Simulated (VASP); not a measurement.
# SbRh3 (R3) in VASP: single point with PBEsol

Aim: the single point of SbRh3 with PBEsol.

Program: VASP 6.6.1. These are calculated values, not measurements. Logs are shortened: lines on timing, memory, paths and dates and some standing lists are left out, and cuts for length are marked.

**1. The cell of the first run**

Symmetry: R3, No. 146, trigonal system. Conventional cell: a = 5.408 Å, b = 5.408 Å, c = 7.440 Å, α = 90.00°, β = 90.00°, γ = 120.00°. Sb (site symmetry 3) has 12 Rh at 2.61 to 3.01 Å within 3.4 Å. Within 3.2 Å of Rh (site symmetry 1) lie 8 Rh at 2.27 to 3.15 Å and 4 Sb at 2.61 to 3.01 Å.

**2. Single point, PBEsol (strained and its atoms moved)**

Input file INCAR:

```
PREC     = Accurate       # precision mode
ENCUT    = 520            # plane-wave cutoff, eV
EDIFF    = 1E-7           # SCF threshold, eV
ISMEAR   = 0              # smearing method
SIGMA    = 0.1            # smearing width, eV
LREAL    = F              # projectors in reciprocal space
LASPH    = T              # aspherical terms in the spheres
NELM     = 100            # most SCF steps
ALGO     = Normal         # electronic algorithm
ISIF     = 2              # what is computed and relaxed
LWAVE    = F              # write WAVECAR
LCHARG   = T              # write CHGCAR
GGA      = PS             # functional
LELF     = T              # ELF
LVHAR    = T            
NBANDS   = 33             # bands
```

Input file KPOINTS:

```
regular mesh
0
Gamma
  9 9 9
```

Input file POSCAR:

```
SbRh3
1.0
    3.9813379025      0.1571539395     -0.1571539395
    0.1571539395      3.9813379025     -0.1571539395
   -0.1571539395     -0.1571539395      3.9813379025
Sb Rh
1 3
Direct
   -0.0081531324     -0.0081531324      0.0081531324
    0.4553879248      0.4951584692     -0.0576067383
    0.4951584692      0.0576067383      0.5446120752
    0.0576067383      0.4553879248      0.5048415308
```

Potentials or basis: VASP PAW PBE potentials, release 64 (Sb, Rh_pv).

On the command line:

```console
$ cat potpaw_PBE.64/Sb/POTCAR potpaw_PBE.64/Rh_pv/POTCAR > POTCAR
$ mpirun -np 1 vasp_std > vasp.out
```

OUTCAR:

```text
PREC = Accurate
   ENCUT = 520
   EDIFF = 1E-7
   ISMEAR = 0
   LREAL = F
   LASPH = T
   NELM = 100
   ISIF = 2
   GGA = PS

 ion  position               nearest neighbor table
   1  0.992  0.992  0.008-   4 2.61   3 2.61   2 2.61   3 2.82   4 2.82   2 2.82   2 2.88   3 2.88
                             4 2.88   3 3.01   4 3.01   2 3.01
   2  0.455  0.495  0.942-   3 2.27   4 2.27   1 2.61   1 2.82   4 2.87   3 2.87   1 2.88   1 3.01
                             3 3.07   4 3.07   3 3.15   4 3.15
   3  0.495  0.058  0.545-   2 2.27   4 2.27   1 2.61   1 2.82   2 2.87   4 2.87   1 2.88   1 3.01
                             2 3.07   4 3.07   4 3.15   2 3.15
   4  0.058  0.455  0.505-   2 2.27   3 2.27   1 2.61   1 2.82   2 2.87   3 2.87   1 2.88   1 3.01
                             2 3.07   3 3.07   3 3.15   2 3.15

  LATTYP: Found a trigonal (rhomboedric) cell.
 ALAT       =     3.9875363591
 COS(alpha) =     0.0802532970

  Lattice vectors:

 A1 = (  -3.9813379025,  -0.1571539395,   0.1571539395)
 A2 = (  -0.1571539395,  -3.9813379025,   0.1571539395)
 A3 = (  -0.1571539395,  -0.1571539395,   3.9813379025)

Analysis of symmetry for initial positions (statically):
=====================================================================
 Subroutine PRICEL returns:
 Original cell was already a primitive cell.

 Routine SETGRP: Setting up the symmetry group for a
 trigonal (rhombohedral) supercell.

 Subroutine GETGRP returns: Found  3 space group operations
 (whereof  3 operations were pure point group operations)
 out of a pool of 12 trial point group operations.

The static configuration has the point symmetry C_3 .

Analysis of symmetry for dynamics (positions and initial velocities):
=====================================================================
 Subroutine PRICEL returns:
 Original cell was already a primitive cell.

 Routine SETGRP: Setting up the symmetry group for a
 trigonal (rhombohedral) supercell.

 Subroutine GETGRP returns: Found  3 space group operations
 (whereof  3 operations were pure point group operations)
 out of a pool of 12 trial point group operations.

The dynamic configuration has the point symmetry C_3 .

 Subroutine INISYM returns: Found  3 space group operations
 (whereof  3 operations are pure point group operations),
 and found     1 'primitive' translations

----------------------------------------------------------------------------------------

                                     Primitive cell

  volume of cell :      62.8212

  direct lattice vectors                    reciprocal lattice vectors
[... 94 lines left out ...]
   NSW    =      0    number of steps for IOM
   IBRION =     -1    ionic relax: 0-MD 1-quasi-New 2-CG
   NFREE  =      0    steps in history (QN), initial steepest desc. (CG)
   ISIF   =      2    stress and relaxation
   ISYM   =      2    0-nonsym 1-usesym 2-fastsym
   POTIM  = 0.5000    time-step for ionic-motion
   TEBEG  =    0.0;   TEEND  =   0.0 temperature during run
   PSTRESS=    0.0 pullay stress
   NELECT =      50.0000    total number of electrons
   NUPDOWN=      -1.0000    fix difference up-down
   EMIN   =  10.00;   EMAX   =-10.00  energy-range for DOS
   EFERMI =   0.00;   METHOD = LEGACY
   ISMEAR =     0;   SIGMA  =   0.10  broadening in eV -4-tet -1-fermi 0-gaus
   EFERMI_NEDOS =   21; number of points for ismear=-14 and -15
   IALGO  =     38    algorithm
   IMIX   =      4    mixing-type and parameters
     AMIX     =   0.40;   BMIX     =  1.00
     AMIX_MAG =   1.60;   BMIX_MAG =  1.00
  volume/ion in A,a.u.               =      15.71       105.98
  Fermi-wavevector in a.u.,A,eV,Ry     =   1.517153  2.867004 31.317270  2.301754
  Thomas-Fermi vector in A             =   2.626447
   LORBIT       =      0    0 simple, 1 ext, 2 COOP (PROOUT), +10 PAW based schemes
   GGA     = PS    functional components
   LHFCALC =     F    Hartree Fock is set to
   AEXX    =    0.0000 exact exchange contribution
   IVDW    =     0    specifies the selected vdW correction
   LEPSILON=     F    determine dielectric tensor
   LRPA    =     F    only Hartree local field effects (RPA)
 non-spin polarized calculation
 Gauss-broadening in eV      SIGMA  =   0.10
  energy-cutoff  :      520.00
  volume of cell :       62.82
 maximum number of plane-waves:      1708
 NGX is ok and might be reduce to    30
   NGX = 15   NGY = 15   NGZ = 15

 number of electron      50.0000017 magnetization

 Free energy of the ion-electron system (eV)
  ---------------------------------------------------
  ext. energy  EPLUGINS =         0.00000000
  ---------------------------------------------------
  free energy    TOTEN  =       -26.87679678 eV

  energy without entropy =      -26.85485354  energy(sigma->0) =      -26.86582516

 E-fermi :  11.5191     XC(G=0): -13.1310

 val. band max:       11.5107505770   @ k =  -0.1111   0.1111   0.0000
 cond. band min:      11.5209146608   @ k =   0.4444   0.3333  -0.0000
 fundamental gap:      0.0101640838
 Fermi energy:        11.5190529210

 k-point     1 :       0.0000    0.0000    0.0000
  band No.  band energies     occupation
      1     -35.7786      2.00000
      2     -35.2443      2.00000
      3     -35.2443      2.00000
      4     -34.7338      2.00000
      5     -34.7027      2.00000
      6     -34.7027      2.00000
[... 853 lines left out ...]
     32      19.5366      0.00000
     33      20.0101      0.00000

 [... further k-points ...]

------------------------ aborting loop because EDIFF is reached ----------------------------------------

  FORCE on cell =-STRESS in cart. coord.  units (eV):
  Direction    XX          YY          ZZ          XY          YZ          ZX
  --------------------------------------------------------------------------------------
  -------------------------------------------------------------------------------------
  Total        7.4260557      7.4260557      7.4260557     -6.9551801      6.9551801      6.9551801
  in kB      189.3924974    189.3924974    189.3924974   -177.3833896    177.3833896    177.3833896
  external PRESSURE =     189.3924974 kB  Pullay stress =       0.0000000 kB

 VOLUME and BASIS-vectors are now :
 -----------------------------------------------------------------------------
  energy-cutoff  :      520.00
  volume of cell :       62.82
      direct lattice vectors                 reciprocal lattice vectors
     3.981337902  0.157153940 -0.157153940     0.251927087 -0.009566609  0.009566609
     0.157153940  3.981337902 -0.157153940    -0.009566609  0.251927087  0.009566609
    -0.157153940 -0.157153940  3.981337902     0.009566609  0.009566609  0.251927087

 POSITION                                       TOTAL-FORCE (eV/Angst)
 -----------------------------------------------------------------------------------
      4.10347      4.10347     -0.27928        -0.714549     -0.714549      0.714549
      1.74277      1.89486      3.60260         3.536737      3.881124      6.703311
      1.89486      0.22158      2.08142         3.881124     -6.703311     -3.536737
      0.22158      1.74277      1.92933        -6.703311      3.536737     -3.881124
 -----------------------------------------------------------------------------------
    total drift:                               -0.000137     -0.000137      0.000137

  FREE ENERGIE OF THE ION-ELECTRON SYSTEM (eV)
  ---------------------------------------------------
  free  energy   TOTEN  =       -26.8767967773 eV

  energy  without entropy=      -26.8548535424  energy(sigma->0) =      -26.86582516
```

OSZICAR:

```text
N       E                     dE             d eps       ncg     rms          rms(c)
DAV:   1     0.584847055140E+03    0.58485E+03   -0.29375E+04  8386   0.161E+03
DAV:   2    -0.105257981170E+02   -0.59537E+03   -0.57726E+03  9038   0.501E+02
DAV:   3    -0.276087087431E+02   -0.17083E+02   -0.16668E+02  9270   0.940E+01
DAV:   4    -0.278455455824E+02   -0.23684E+00   -0.23641E+00  8949   0.114E+01
DAV:   5    -0.278511682189E+02   -0.56226E-02   -0.56222E-02  9414   0.181E+00    0.221E+01
DAV:   6    -0.270226647869E+02    0.82850E+00   -0.27656E+00  8444   0.133E+01    0.100E+01
DAV:   7    -0.269035375804E+02    0.11913E+00   -0.37235E-01  8354   0.404E+00    0.475E+00
DAV:   8    -0.268791240952E+02    0.24413E-01   -0.11802E-01  9048   0.248E+00    0.761E-01
DAV:   9    -0.268769184569E+02    0.22056E-02   -0.60493E-03  8540   0.721E-01    0.230E-01
DAV:  10    -0.268768029831E+02    0.11547E-03   -0.80022E-04  8987   0.215E-01    0.509E-02
DAV:  11    -0.268767984033E+02    0.45798E-05   -0.28234E-05  8746   0.518E-02    0.967E-03
DAV:  12    -0.268767975836E+02    0.81972E-06   -0.50923E-06  9050   0.193E-02    0.327E-03
DAV:  13    -0.268767968724E+02    0.71118E-06   -0.52378E-07  8688   0.697E-03    0.106E-03
DAV:  14    -0.268767967773E+02    0.95170E-07   -0.21786E-08  4285   0.124E-03
   1 F= -.26876797E+02 E0= -.26865825E+02  d E =-.219432E-01
```

stdout:

```text
POSCAR found type information on POSCAR SbRh
 POSCAR found :  2 types and       4 ions
 scaLAPACK will be used
 -----------------------------------------------------------------------------
|                                                                             |
|                                                                             |
|     You enforced a specific xc type in the INCAR file but a different       |
|     I HOPE YOU KNOW WHAT YOU ARE DOING!                                     |
|                                                                             |
 -----------------------------------------------------------------------------

 LDA part: xc-table for (Slater+PW92), standard interpolation
 POSCAR, INCAR and KPOINTS ok, starting setup
 FFT: planning ... GRIDC
 FFT: planning ... GRID_SOFT
 FFT: planning ... GRID
 WAVECAR not read
 entering main loop
```

It took 3.5 min on 1 thread of Intel Xeon Platinum 8259CL at 2.50GHz (Skylake/Cascade Lake), shared host; peak memory 0.32 GiB.

Results:

```yaml
Free_energy: -26.8768 eV
Pressure: 18.9 GPa
Largest_force: 8.515 eV/Å
Band_gap_on_the_k_mesh: zero (bands 25 and 26 overlap by 0.73 eV)
```

Forces in eV/Å, atoms in the order of the input:
```
Sb  -0.715 -0.715  0.715
Rh   3.537  3.881  6.703
Rh   3.881 -6.703 -3.537
Rh  -6.703  3.537 -3.881
```

Stress tensor (GPa, compression positive):
```
 18.94 -17.74  17.74
-17.74  18.94  17.74
 17.74  17.74  18.94
```

Caveat: the cell differs from its parent crystal (strained and its atoms moved); the cell stands under pressure; the PAW data sets were made with another functional, which shifts forces and pressure a little; spin-orbit coupling is left out, which moves the levels of the heavy elements.
